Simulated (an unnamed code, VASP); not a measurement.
**Ni3Se4 (Wilkmanite): VASP beside the unnamed code**

One calculation is typed for both programs; each brings its own data sets and cutoff. How far apart do they land?

Calculated with the unnamed code; plane waves, with VASP 6.6.1 beside it; single point at PBEsol and single point at PBEsol, DFT+U.

### 1. Set-up

It takes space group C2/m (No. 12, monoclinic). The conventional cell has a = 12.142 Å, b = 3.633 Å, c = 6.190 Å, α = 90.00°, β = 120.61°, γ = 90.00°. Nearest to Se lie 5 Ni at 2.44 to 2.47 Å. Se has 4 Ni at 2.44 to 2.47 Å nearest. Ni has 6 Se at 2.44 to 2.47 Å and 1 Ni at 2.61 Å nearest. Nearest to Ni lie 6 Se at 2.44 to 2.46 Å and 2 Ni at 2.61 Å. Farther neighbours and most contacts between anions are not listed.

### 2. VASP: single point, PBEsol

With cell and atoms fixed, the geometry can't cause a difference; cores, projectors, grids and the points listed under the comparison can.

Lines of VASP's logs that name or quote its potential files are left out.

The input, INCAR:

```
SYSTEM = Ni3Se4
PREC = Normal
ENCUT = 350
EDIFF = 1E-06
NELM = 150
ISMEAR = 0
SIGMA = 0.05
LREAL = .FALSE.
ALGO = Normal
GGA = PS
NBANDS = 38
ISPIN = 2
MAGMOM = 0 0 0 0 1 -1 1
LASPH = .TRUE.
LMAXMIX = 4
LORBIT = 11
LWAVE = .FALSE.
LCHARG = .FALSE.
KPAR = 2
AMIX = 0.2
BMIX = 1E-04
AMIX_MAG = 0.8
BMIX_MAG = 1E-04
NEDOS = 1200
```

The input, POSCAR:

```
Ni3Se4
1.0
    6.0708910180     -1.8165000000      0.0000000000
    6.0708910180      1.8165000000      0.0000000000
   -3.1519490422      0.0000000000      5.3277952984
Se Ni
4 3
Direct
    0.6246700000      0.6246700000      0.2913400000
    0.3753300000      0.3753300000      0.7086600000
    0.1246700000      0.1246700000      0.7913400000
    0.8753300000      0.8753300000      0.2086600000
    0.2500000000      0.2500000000      0.2500000000
    0.7500000000      0.7500000000      0.7500000000
    0.0000000000      0.0000000000      0.0000000000
```

The input, KPOINTS:

```
Automatic mesh
0
Gamma
5 5 3
0 0 0
```

PAW data sets: Se and Ni (PBE family, release 64).

Started as:

```bash
> mpirun -np 2 vasp_std
```

Numbers of over 12 decimals in the logs are rounded to 6 here.

The program printed:

```text
[banner, memory and clock lines left out]
running    2 mpi-ranks, on    1 nodes
 distrk:  each k-point on    1 cores,    2 groups
 distr:  one band on    1 cores,    1 groups

 POSCAR found type information on POSCAR SeNi
 POSCAR found :  2 types and       7 ions
|                                                                             |
|               ----> ADVICE to this user running VASP <----                  |
|                                                                             |
|     You enforced a specific xc type in the INCAR file but a different       |
|     [... a line on the potential file left out ...]
|     I HOPE YOU KNOW WHAT YOU ARE DOING!                                     |
|                                                                             |

 LDA part: xc-table for (Slater+PW92), standard interpolation
 POSCAR, INCAR and KPOINTS ok, starting setup
 FFT: planning ... GRIDC
 FFT: planning ... GRID_SOFT
 FFT: planning ... GRID
 WAVECAR not read
 entering main loop
       N       E                     dE             d eps       ncg     rms          rms(c)
DAV:   1     0.348202280918E+03    0.34820E+03   -0.17710E+04  3648   0.110E+03
DAV:   2    -0.309775267094E+01   -0.35130E+03   -0.33529E+03  3780   0.294E+02
DAV:   3    -0.382414187006E+02   -0.35144E+02   -0.33815E+02  4292   0.104E+02
DAV:   4    -0.394846163046E+02   -0.12432E+01   -0.12351E+01  4318   0.200E+01
DAV:   5    -0.395129412740E+02   -0.28325E-01   -0.28313E-01  4696   0.302E+00    0.222E+01
DAV:   6    -0.382039973257E+02    0.13089E+01   -0.26737E+01  4644   0.760E+01    0.194E+01
DAV:   7    -0.359595578845E+02    0.22444E+01   -0.60884E+00  4442   0.508E+01    0.958E+00
DAV:   8    -0.362804512909E+02   -0.32089E+00   -0.30619E+00  5192   0.295E+01    0.107E+01
DAV:   9    -0.360189364519E+02    0.26151E+00   -0.36688E+00  5608   0.264E+01    0.573E+00
DAV:  10    -0.359000215497E+02    0.11891E+00   -0.57508E-01  5352   0.108E+01    0.217E+00
DAV:  11    -0.358961339780E+02    0.38876E-02   -0.19390E-01  5352   0.658E+00    0.166E+00
DAV:  12    -0.358878941801E+02    0.82398E-02   -0.54803E-02  5436   0.334E+00    0.632E-01
DAV:  13    -0.358871529982E+02    0.74118E-03   -0.69498E-03  4608   0.706E-01    0.290E-01
DAV:  14    -0.358871971875E+02   -0.44189E-04   -0.21942E-03  5384   0.385E-01    0.151E-01
DAV:  15    -0.358872503410E+02   -0.53153E-04   -0.88002E-04  5578   0.294E-01    0.620E-02
DAV:  16    -0.358872906144E+02   -0.40273E-04   -0.28496E-04  5636   0.163E-01    0.301E-02
DAV:  17    -0.358872919713E+02   -0.13569E-05   -0.37328E-05  4698   0.622E-02    0.153E-02
DAV:  18    -0.358872919849E+02   -0.13652E-07   -0.11997E-05  4554   0.287E-02    0.884E-03
DAV:  19    -0.358872924739E+02   -0.48895E-06   -0.11097E-06  2298   0.114E-02
   1 F= -.35887292E+02 E0= -.35882181E+02  d E =-.102235E-01  mag=    -0.0721
```

Parts of OUTCAR (step 2):

```text
ion  position               nearest neighbor table
   1  0.625  0.625  0.291-   6 2.44   7 2.46   7 2.46   5 2.47   5 2.47
   2  0.375  0.375  0.709-   5 2.44   7 2.46   7 2.46   6 2.47   6 2.47
   3  0.125  0.125  0.791-   7 2.44   5 2.44   6 2.47   6 2.47
   4  0.875  0.875  0.209-   7 2.44   6 2.44   5 2.47   5 2.47
   5  0.250  0.250  0.250-   2 2.44   3 2.44   4 2.47   4 2.47   1 2.47   1 2.47   7 2.61
   6  0.750  0.750  0.750-   1 2.44   4 2.44   2 2.47   2 2.47   3 2.47   3 2.47   7 2.61
   7  0.000  0.000  0.000-   3 2.44   4 2.44   1 2.46   1 2.46   2 2.46   2 2.46   5 2.61   6 2.61

  LATTYP: Found a base centered monoclinic cell.
 ALAT       =    12.1417820360
 B/A-ratio  =     0.2992147272
 C/A-ratio  =     0.5098370224
 COS(beta)  =    -0.5091730235

 Subroutine GETGRP returns: Found  4 space group operations
 (whereof  4 operations were pure point group operations)

The static configuration has the point symmetry C_2h.

 Found     24 irreducible k-points:

   k-points           NKPTS =     24   k-points in BZ     NKDIM =     24   number of bands    NBANDS=     38

   dimension x,y,z NGX =    30 NGY =   30 NGZ =   28
   dimension x,y,z NGXF=    60 NGYF=   60 NGZF=   56

   ENCUT  =  350.0 eV  25.72 Ry    5.07 a.u.   9.67  9.67  9.44*2*pi/ulx,y,z

   NELECT =      54.0000    total number of electrons

 k-points in reciprocal lattice and weights: Automatic mesh
   0.00000000  0.00000000  0.00000000       0.013
   0.20000000  0.00000000  0.00000000       0.053
   0.40000000  0.00000000  0.00000000       0.053
   0.20000000  0.20000000  0.00000000       0.027
   0.40000000  0.20000000 -0.00000000       0.053
  -0.40000000  0.20000000  0.00000000       0.053
  -0.20000000  0.20000000  0.00000000       0.027
   0.40000000  0.40000000  0.00000000       0.027
  -0.40000000  0.40000000  0.00000000       0.027
[...]
-0.20000000 -0.40000000  0.33333333       0.053
  -0.20000000 -0.20000000  0.33333333       0.027

 average (electrostatic) potential at core
       1 -52.6084       2 -52.6084       3 -52.4741       4 -52.4741       5 -85.0518
       6 -85.0518       7 -84.9740

 E-fermi :   6.3014

 spin component 1
 k-point     1 :       0.0000    0.0000    0.0000
  band No.  band energies     occupation
    ...
     22       5.4601      1.00000
     23       5.5330      1.00000
     24       5.5515      1.00000
     25       5.7490      1.00000
     26       6.1205      1.00000
     27       6.4826      0.00000
     28       6.8659      0.00000
     29       7.0936      0.00000
     30       7.7162      0.00000
     31       7.8198      0.00000
    ...

 k-point     2 :       0.2000    0.0000    0.0000
  band No.  band energies     occupation
    ...
     22       4.7897      1.00000
     23       4.9093      1.00000
     24       5.2063      1.00000
     25       5.5057      1.00000
     26       5.6289      1.00000
     27       6.6365      0.00000
     28       6.9900      0.00000
     29       7.2129      0.00000
     30       7.5968      0.00000
     31       7.9338      0.00000
    ...

 k-point     3 :       0.4000    0.0000    0.0000
  band No.  band energies     occupation
    ...
     24       5.0117      1.00000
     25       5.1410      1.00000
     26       5.3692      1.00000
     27       5.9070      1.00000
     28       6.2888      0.63942
     29       7.0025      0.00000
     30       7.1603      0.00000
     31       7.8141      0.00000
     32      11.3484      0.00000
     33      11.7723      0.00000
    ...

 k-point     4 :       0.2000    0.2000    0.0000
  band No.  band energies     occupation
    ...
     23       4.9856      1.00000
     24       5.6049      1.00000
     25       6.0853      1.00000
     26       6.1694      0.99991
     27       6.2996      0.52036
     28       6.9209      0.00000
     29       7.0772      0.00000
     30       7.7372      0.00000
     31       7.8172      0.00000
     32       9.7699      0.00000
    ...

 k-point     5 :       0.4000    0.2000   -0.0000
  band No.  band energies     occupation
    ...
     23       5.0408      1.00000
     24       5.5002      1.00000
     25       5.5538      1.00000
     26       5.8991      1.00000
     27       5.9899      1.00000
     28       6.3995      0.00277
     29       6.6154      0.00000
     30       7.2080      0.00000
     31       7.4992      0.00000
     32      10.7859      0.00000
    ...

 k-point     6 :      -0.4000    0.2000    0.0000
  band No.  band energies     occupation
    ...
     24       4.9672      1.00000
     25       5.1845      1.00000
     26       5.3083      1.00000
     27       5.7806      1.00000
     28       5.9857      1.00000
     29       6.3225      0.27554
     30       6.8022      0.00000
     31       7.5747      0.00000
     32      10.0487      0.00000
     33      12.1722      0.00000
    ...

  Total       -4.1348295     -2.5022447     -3.4484637      0.0000000      0.0000000     -0.2834901
  in kB      -56.3771112    -34.1173262    -47.0187282      0.0000000      0.0000000     -3.8652986
  external PRESSURE =     -45.8377219 kB  Pullay stress =       0.0000000 kB

  energy-cutoff  :      350.00
  volume of cell :      117.51
      direct lattice vectors                 reciprocal lattice vectors
     6.070891018 -1.816500000  0.000000000     0.082360233 -0.275254611  0.048724706
     6.070891018  1.816500000  0.000000000     0.082360233  0.275254611  0.048724706
    -3.151949042  0.000000000  5.327795298     0.000000000  0.000000000  0.187694899

 POSITION                                       TOTAL-FORCE (eV/Angst)
 -----------------------------------------------------------------------------------
      6.66632      0.00000      1.55220         0.351224      0.000000      0.420840
      2.32351      0.00000      3.77560        -0.351255      0.000000     -0.420835
     -0.98055      0.00000      4.21610         0.502041      0.000000     -0.028443
      9.97038      0.00000      1.11170        -0.502012      0.000000      0.028438
      2.24746      0.00000      1.33195         0.743047      0.000000     -0.366318
      6.74237      0.00000      3.99585        -0.743054      0.000000      0.366305
      0.00000      0.00000      0.00000         0.000010      0.000000      0.000012
 -----------------------------------------------------------------------------------
    total drift:                               -0.000009      0.000000      0.000015

  FREE ENERGIE OF THE ION-ELECTRON SYSTEM (eV)
  ---------------------------------------------------
  free  energy   TOTEN  =       -35.8872924739 eV

  energy  without entropy=      -35.8770689432  energy(sigma->0) =      -35.88218071

 total charge
# of ion       s       p       d       tot
------------------------------------------
    1        1.481   2.233   0.073   3.788
    2        1.481   2.233   0.073   3.788
    3        1.490   2.202   0.061   3.752
    4        1.490   2.202   0.061   3.752
    5        0.415   0.476   8.371   9.262
    6        0.415   0.476   8.371   9.262
    7        0.406   0.468   8.430   9.304
--------------------------------------------------
tot          7.178  10.290  25.439  42.907

 magnetization (x)
# of ion       s       p       d       tot
------------------------------------------
    1       -0.001  -0.003  -0.000  -0.003
    2       -0.001  -0.003  -0.000  -0.003
    3       -0.001  -0.003  -0.000  -0.004
    4       -0.001  -0.003  -0.000  -0.004
    5       -0.000  -0.000  -0.023  -0.024
    6       -0.000  -0.000  -0.023  -0.024
    7       -0.000  -0.001  -0.002  -0.003
--------------------------------------------------
tot         -0.003  -0.012  -0.049  -0.064

[... 6 further parts left out ...]
```

The moments of VASP's start collapse, so its state is non-magnetic.

(Continued in part 2 of 2.)

[Lines on the potential files, build, host, timing and source positions are cut from VASP's logs without a mark.]

[Logs are printed without paths, hosts, clocks, repeated set-up lines and the standing remarks that a program may print on its own settings, such as how far it seeks lower states.]

[Hosts, paths, dates, database ids (printed as entryN), source tags and the programs' standing remarks are cut or masked in the printed files.]
